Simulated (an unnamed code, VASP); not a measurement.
# H23C11 (amorphous polyisobutylene at 580 K) in two plane-wave programs

One calculation is typed for both programs; each brings its own data sets. How far apart do they land? Of the first pair: The structure shown is the start of the unnamed-code relaxation below; VASP solves that cell, so the two are compared at the walk's first step.

Calculated with the unnamed code; plane waves, with VASP 6.6.1 beside it; LDA.

## 1. The starting structure

The cell holds 136 atoms: 44 C and 92 H. Its edges and angles: a = 9.580 Å, b = 10.220 Å, c = 9.872 Å, α = 94.5°, β = 85.7°, γ = 90.9°. As first built, before any earlier steps moved the atoms or strained the cell (in the runner's words): 2 polyisobutylene chains of 5 units placed at random, at 0.728 g/cm^3; overlaps pushed apart, then 20 ps at 800 K with MMFF94 bonds, angles, torsions, charges and radii (Halgren, J. Comput. Chem. 17, 490 (1996)) in harmonic and 12-6 forms; charges of ions scaled by 0.8. Snapshot after 30 ps at 580 K and fixed volume.

## 2. The unnamed code: relaxation, LDA

The unnamed code runs on its default PAW (the set named soft_2) files.

The two programs are compared at the cell with which this relaxation starts, whose forces are those of its first step.

Contents of input.yaml:

```yaml
crystal:
  lattice:
    - [9.5727, -0.07078, 0.36531]
    - [-0.07078, 10.21261, -0.39412]
    - [0.36531, -0.39412, 9.85761]
  atoms:
    - { symbol: C, position: [0.78473, 0.54948, 0.50297] }
    - { symbol: C, position: [0.86449, 0.49689, 0.60563] }
    - { symbol: C, position: [0.80077, 0.38607, 0.67636] }
    - { symbol: C, position: [0.9007, 0.35323, 0.77309] }
    - { symbol: C, position: [0.78589, 0.27508, 0.57536] }
    - { symbol: C, position: [0.66245, 0.42938, 0.73983] }
    - { symbol: C, position: [0.58116, 0.36121, 0.84859] }
    - { symbol: C, position: [0.57728, 0.21862, 0.81961] }
    - { symbol: C, position: [0.64413, 0.39222, 0.97853] }
    - { symbol: C, position: [0.43966, 0.42018, 0.85392] }
    - { symbol: C, position: [0.30867, 0.3685, 0.92246] }
    - { symbol: C, position: [0.20596, 0.47174, 0.91226] }
    - { symbol: C, position: [0.26089, 0.24986, 0.8438] }
    - { symbol: C, position: [0.33054, 0.34648, 0.06574] }
    - { symbol: C, position: [0.21469, 0.32625, 0.17133] }
    - { symbol: C, position: [0.14431, 0.44953, 0.21917] }
    - { symbol: C, position: [0.10859, 0.233, 0.12147] }
    - { symbol: C, position: [0.27268, 0.26472, 0.28645] }
    - { symbol: C, position: [0.35768, 0.33535, 0.38898] }
    - { symbol: C, position: [0.41826, 0.23389, 0.46302] }
    - { symbol: C, position: [0.27144, 0.41828, 0.48946] }
    - { symbol: C, position: [0.47275, 0.41455, 0.33181] }
    - { symbol: H, position: [0.76393, 0.47688, 0.42351] }
    - { symbol: H, position: [0.84095, 0.62722, 0.4571] }
    - { symbol: H, position: [0.68682, 0.58835, 0.54482] }
    - { symbol: H, position: [0.88563, 0.57293, 0.68248] }
    - { symbol: H, position: [0.96487, 0.46593, 0.56035] }
    - { symbol: H, position: [0.00042, 0.33345, 0.72039] }
    - { symbol: H, position: [0.87055, 0.26882, 0.82508] }
    - { symbol: H, position: [0.91476, 0.43311, 0.8471] }
[... 100 atom lines left out ...]
    - { symbol: H, position: [0.42044, 0.67262, 0.43746] }
    - { symbol: H, position: [0.42758, 0.83534, 0.40133] }
    - { symbol: H, position: [0.56538, 0.76755, 0.47156] }
    - { symbol: H, position: [0.4068, 0.73854, 0.80512] }
    - { symbol: H, position: [0.56051, 0.72609, 0.70218] }
    - { symbol: H, position: [0.42413, 0.61788, 0.67381] }
kpoints:
  mp_grid: { grid: [1, 1, 1] }
hamiltonian:
  xc: lda
scf:
  occupations: { method: fixed }
output:
  forces: true
  eigenvalues: true
  stress: true
relax:
  f_tol: 0.05
  max_steps: 70
```

Command:

```sh
$ dft run input.yaml --threads 4 --pin off --max-ram 8192MiB --backend cpu --events-out ev --progress --plain --runs-dir out
```

Numbers of over 12 decimals in the logs are rounded to 6 here.

What it wrote:

```text
Warning: output.stress: scf.convergence.dr2_threshold = 1e-7 eV (the SCF's general default) is looser than the 1.08e-8 eV advised for a printed stress (1e-10 eV for each atom of the cell: 136, of which 108 are counted). What an SCF threshold leaves in a stress goes as its square root, and in the free energy as the threshold itself, and one threshold admits the most on a small cell: [figures from the program's tests c [...]
Engine: dft, x86_64-unknown-linux-gnu
Pseudopotentials: kind: paw
Pseudopotential: C, paw, valence charge 4, recommended cutoff 420 eV (normal), C.paw
Pseudopotential: H, paw, valence charge 1, recommended cutoff 420 eV (normal), H.paw
Functional definition: SPW92
  exchange = slater_x
  correlation = pw_c
Crystal: 136 atoms, lattice volume = 960.823 Å³
Basis set: ecut = 420 eV, 18767 PW (Γ)
Bands: 270, of which v1, the nominal top of the filled ones, is band 134 counted from 1 (133 counted from 0)
Symmetry: 1 space group operations
Space group: P1 (ITA 1), of the structure as read, at distance tolerance 9.9e-5 Å
k-points: 1
Non-local potential: C, projectors of the file, l = 0: 2, l = 1: 2, l = 2: 1
Non-local potential: H, projectors of the file, l = 0: 2, l = 1: 1
PAW form: soft (Blöchl's): semilocal exchange-correlation on the pseudo side does not see the compensation charge
PAW frozen core: C, regenerated for the run's functional, and the local potential with it (the file was generated under x = pbe(κ = 0.804, μ = 0.219515), c = pbe(β = 0.066725))
PAW one-centre angular grid: C, 110 points (default); XC on 64 Gauss nodes
PAW one-centre angular grid: H, 110 points (default); XC on 64 Gauss nodes
Initial density: superposition of atomic densities (neutral atoms: chi_scale 0, normalization atom), corrected by the library's trained network
Initial wavefunctions: pseudopotential atomic-orbital guess
Functional: x = slater, c = lda
SCF iter   1: F=—  HF=-12141.487822 eV  |F-HF|=—  |Δ(HF+E_count)|=         —  Δρ=1.08e-2  dr2=7.36e-1  ethr=1.77e-3  ⟨swp⟩=4.0  Hψ=919  notcnv=0  defer=134
preconditioner: auto → Resta (q_TF=auto, 2.205 Å⁻¹)  ε∞=2.4  [insulator: Δε(μ)=5.089 eV  Ē_g=16.445 eV  n_scr=172 (ndim 8)  ℏωp=19.6 eV  f_vac=0.144  ε∞_Penn≈2.4]
SCF iter   2: F=—  HF=-12141.291436 eV  |F-HF|=—  |Δ(HF+E_count)|=   1.96e-1  Δρ=5.00e-3  dr2=1.40e-1  ethr=2.75e-4  ⟨swp⟩=3.0  Hψ=419  notcnv=0  defer=134
SCF iter   3: F=—  HF=-12141.252186 eV  |F-HF|=—  |Δ(HF+E_count)|=   3.92e-2  Δρ=9.31e-4  dr2=7.34e-3  ethr=5.22e-5  ⟨swp⟩=3.0  Hψ=274  notcnv=0  defer=134
SCF iter   4: F=—  HF=-12141.252474 eV  |F-HF|=—  |Δ(HF+E_count)|=   2.88e-4  Δρ=1.98e-4  dr2=4.03e-4  ethr=2.74e-6  ⟨swp⟩=2.0  Hψ=371  notcnv=0  defer=134
SCF iter   5: F=—  HF=-12141.252807 eV  |F-HF|=—  |Δ(HF+E_count)|=   3.34e-4  Δρ=5.11e-5  dr2=4.24e-5  ethr=1.50e-7  ⟨swp⟩=2.0  Hψ=240  notcnv=0  defer=134
SCF iter   6: F=-12141.252852 eV  HF=-12141.252849 eV  |F-HF|=3.11e-6  |Δ(HF+E_count)|=   4.21e-5  Δρ=1.87e-5  dr2=6.03e-6  ethr=1.58e-8  ⟨swp⟩=15.0  Hψ=1888  notcnv=0
SCF 1 converged in 6 iterations: F = -12141.252852 eV  dr2 = 6.03e-6
  greatest PAW one-centre occupation: 0.673 electrons in one spin orbital (limit 2), on the C atom at site 80 (counted from 0), in its partial waves of l = 0
relax step   1: F+E_penalty+E_count = -12141.25285246 eV  Δ(F+E_penalty+E_count) = +0.000e0 eV  max|allowed force component| = 1.320e0 eV/Å  Δτ_max = 0.0000 Å  (6 SCF iters, dr2 threshold 6.25e-5 eV, accepted)
Initial density: handed on by an earlier stage of this run
Initial wavefunctions: those handed on with the density
iter 1 solved again at ethr=2.25e-3 eV; its pass at ethr=3.10e-3 eV (dr2=6.03e0 eV) is discarded
SCF iter   1: F=—  HF=-12146.566297 eV  |F-HF|=—  |Δ(HF+E_count)|=         —  Δρ=3.01e-2  dr2=6.05e0  ethr=2.25e-3  ⟨swp⟩=1.0  Hψ=1069  notcnv=0  defer=132
preconditioner: auto → Resta (q_TF=auto, 2.205 Å⁻¹)  ε∞=2.5  [insulator: Δε(μ)=4.814 eV  Ē_g=15.939 eV  n_scr=172 (ndim 8)  ℏωp=19.6 eV  f_vac=0.113  ε∞_Penn≈2.5]
[...]
- { symbol: H, position: [0.880628, 0.270002, 0.823946] }
    - { symbol: H, position: [0.929095, 0.439440, 0.840800] }
    - { symbol: H, position: [0.894639, 0.244625, 0.510805] }
    - { symbol: H, position: [0.745961, 0.187746, 0.608975] }
    - { symbol: H, position: [0.723642, 0.300134, 0.484985] }
    - { symbol: H, position: [0.599476, 0.441361, 0.650502] }
    - { symbol: H, position: [0.681121, 0.536548, 0.777908] }
    - { symbol: H, position: [0.534363, 0.183839, 0.720982] }
    - { symbol: H, position: [0.520779, 0.167118, 0.899104] }
    - { symbol: H, position: [0.688083, 0.172434, 0.810068] }
    - { symbol: H, position: [0.592175, 0.344504, 0.064032] }
    - { symbol: H, position: [0.758819, 0.365759, 0.978369] }
    - { symbol: H, position: [0.643456, 0.501263, 0.0099938] }
    - { symbol: H, position: [0.412760, 0.426079, 0.745002] }
    - { symbol: H, position: [0.449962, 0.524226, 0.892245] }
    - { symbol: H, position: [0.092604, 0.446603, 0.951453] }
    - { symbol: H, position: [0.194988, 0.502165, 0.809303] }
    - { symbol: H, position: [0.229481, 0.564537, 0.977463] }
    - { symbol: H, position: [0.142474, 0.222348, 0.868636] }
    - { symbol: H, position: [0.314455, 0.157625, 0.851924] }
    - { symbol: H, position: [0.260585, 0.262107, 0.730418] }
    - { symbol: H, position: [0.395991, 0.255907, 0.065491] }
    - { symbol: H, position: [0.386796, 0.425536, 0.110171] }
    - { symbol: H, position: [0.057052, 0.427177, 0.317373] }
[...]
- { symbol: C, position: [0.720695, 1.003866, 0.406968] }
    - { symbol: C, position: [0.800584, 0.944433, 0.281397] }
    - { symbol: C, position: [0.738076, 0.974850, 0.150347] }
    - { symbol: C, position: [0.708566, 0.120733, 0.152455] }
    - { symbol: C, position: [0.599153, 0.903173, 0.135754] }
    - { symbol: C, position: [0.840729, 0.947503, 0.025997] }
    - { symbol: C, position: [0.910289, 0.815802, 0.984685] }
    - { symbol: C, position: [0.019654, 0.785713, 0.081208] }
    - { symbol: C, position: [0.809010, 0.700041, 0.982677] }
    - { symbol: C, position: [0.994368, 0.824829, 0.846532] }
    - { symbol: C, position: [0.932009, 0.879934, 0.724105] }
    - { symbol: C, position: [0.941634, 0.028303, 0.732046] }
    - { symbol: C, position: [0.780845, 0.835784, 0.717257] }
    - { symbol: C, position: [0.999718, 0.822909, 0.586483] }
    - { symbol: C, position: [0.149663, 0.846160, 0.529594] }
    - { symbol: C, position: [0.157243, 0.766965, 0.392629] }
    - { symbol: C, position: [0.177578, 0.987864, 0.500899] }
    - { symbol: C, position: [0.246090, 0.792184, 0.626771] }
    - { symbol: C, position: [0.404684, 0.806829, 0.614165] }
    - { symbol: C, position: [0.447815, 0.945767, 0.658478] }
    - { symbol: C, position: [0.470649, 0.765166, 0.473559] }
    - { symbol: C, position: [0.455164, 0.715955, 0.713688] }
[...]
- { symbol: H, position: [0.417105, 0.017451, 0.589153] }
    - { symbol: H, position: [0.561881, 0.954546, 0.663748] }
    - { symbol: H, position: [0.434438, 0.666193, 0.438624] }
    - { symbol: H, position: [0.445813, 0.832758, 0.397254] }
    - { symbol: H, position: [0.585773, 0.762585, 0.473922] }
    - { symbol: H, position: [0.406480, 0.740220, 0.817473] }
    - { symbol: H, position: [0.569420, 0.720745, 0.717780] }
    - { symbol: H, position: [0.426354, 0.613557, 0.684032] }
```

It took 18 s on 4 threads of Intel Xeon 6975P-C (Granite Rapids), shared host; peak memory 1.1 GiB.

The column dr2 measures how far the density is from self-consistency, as an energy; F and HF (Harris–Foulkes) agree once it is small.

## 3. VASP: single point, LDA, start cell, pair 1

The same cell, functional (in two slightly different forms) and mesh now go to VASP, with its own data sets.

Lines of VASP's logs that name or quote its potential files are left out.

Contents of INCAR:

```
SYSTEM = H23C11
PREC = Accurate
ENCUT = 520
EDIFF = 1E-06
NELM = 120
ISMEAR = 0
SIGMA = 0.01
LREAL = Auto
ALGO = Normal
GGA = CA
NBANDS = 229
LORBIT = 11
LWAVE = .FALSE.
LCHARG = .FALSE.
ISIF = 2
LASPH = .TRUE.
GGA_COMPAT = .FALSE.
EFERMI = MIDGAP
```

Contents of POSCAR:

```
H23C11
1.0
    9.5727000000     -0.0707800000      0.3653100000
   -0.0707800000     10.2126100000     -0.3941200000
    0.3653100000     -0.3941200000      9.8576100000
C H
44 92
Direct
    0.7847265771      0.5494848015      0.5029712561
    0.8644926480      0.4968933724      0.6056262935
    0.8007713048      0.3860665337      0.6763634164
    0.9006952821      0.3532338939      0.7730863311
    0.7858894236      0.2750803185      0.5753647578
    0.6624489561      0.4293778770      0.7398271164
    0.5811597991      0.3612083737      0.8485886496
    0.5772836273      0.2186203141      0.8196079127
    0.6441332210      0.3922161117      0.9785304863
    0.4396560767      0.4201829958      0.8539181161
    0.3086691871      0.3684962390      0.9224621178
    0.2059641461      0.4717420140      0.9122578597
    0.2608914817      0.2498602265      0.8438017578
    0.3305451884      0.3464838133      0.0657364957
    0.2146940179      0.3262459308      0.1713346516
    0.1443118870      0.4495317079      0.2191657878
    0.1085920653      0.2330019639      0.1214656460
    0.2726810293      0.2647213883      0.2864506596
    0.3576773754      0.3353521687      0.3889792632
    0.4182632028      0.2338864043      0.4630213185
    0.2714387395      0.4182787639      0.4894586761
    0.4727534881      0.4145498102      0.3318127614
    0.7358812614      0.9985095278      0.3991239044
    0.8132382432      0.9472434701      0.2744522794
    0.7513868966      0.9773642735      0.1485765475
    0.7243906330      0.1186942854      0.1519995871
    0.6164035649      0.9091094782      0.1371447888
    0.8477795633      0.9494847451      0.0259097870
    0.9130059632      0.8213920944      0.9832907615
    0.0215658304      0.7909412809      0.0731970086
[... 100 atom lines left out ...]
    0.4204351505      0.6726164840      0.4374592263
    0.4275822723      0.8353432947      0.4013270376
    0.5653850090      0.7675481200      0.4715610850
    0.4067979920      0.7385386612      0.8051206614
    0.5605085139      0.7260940802      0.7021792132
    0.4241314614      0.6178815184      0.6738124150
```

Contents of KPOINTS:

```
Automatic mesh
0
Gamma
1 1 1
0 0 0
```

Potentials, in the order of the species: C and H (LDA family, release 64).

Command:

```sh
$ export OMP_NUM_THREADS=3
$ mpirun -np 1 vasp_gam
```

What it wrote:

```text
[banner, memory and clock lines left out]
running    1 mpi-ranks, on    1 nodes
[...]
Offloading initialized ...    1 GPUs detected
[...]
LDA part: xc-table for (Slater(with rela. corr.)+CA(PZ))
 , standard interpolation
 POSCAR, INCAR and KPOINTS ok, starting setup
[...]
entering main loop
       N       E                     dE             d eps       ncg     rms          rms(c)
DAV:   1     0.150756417169E+04    0.15076E+04   -0.13809E+05   458   0.109E+03
DAV:   2    -0.697363618860E+03   -0.22049E+04   -0.20837E+04   575   0.261E+02
DAV:   3    -0.874682267426E+03   -0.17732E+03   -0.17582E+03   604   0.734E+01
DAV:   4    -0.878745513096E+03   -0.40632E+01   -0.40541E+01   580   0.128E+01
[...]
DAV:  16    -0.778665917839E+03   -0.29763E-05   -0.41373E-05   524   0.189E-02    0.871E-03
DAV:  17    -0.778665918004E+03   -0.16545E-06   -0.12061E-05   596   0.108E-02    0.635E-03
DAV:  18    -0.778665918539E+03   -0.53471E-06   -0.80935E-06   564   0.755E-03
   1 F= -.77866592E+03 E0= -.77866592E+03  d E =0.000000E+00
```

OUTCAR, selected parts (step 3):

```text
  FREE ENERGIE OF THE ION-ELECTRON SYSTEM (eV)
  ---------------------------------------------------
  free  energy   TOTEN  =      -778.6659185390 eV

  energy  without entropy=     -778.6659185390  energy(sigma->0) =     -778.66591854
```

The run ends at a pressure of 14.46 GPa, with forces up to 1.4 eV/Å.

(Part 1 of 2 ends here.)

[Lines on the potential files, build, host, timing and source positions are cut from VASP's logs without a mark.]

[Logs are printed without paths, hosts, clocks, repeated set-up lines and the standing remarks that a program may print on its own settings, such as how far it seeks lower states.]

[Hosts, paths, dates, database ids (printed as entryN), source tags and the programs' standing remarks are cut or masked in the printed files.]

[VASP runs that did not converge can be left out without a line of their own.]

[The MMFF94 radii named for the starting cell were scaled by 0.96; in molecules described by MMFF94, hydrogen bound to N, O or S took a small fixed 12-6 site in their place.]
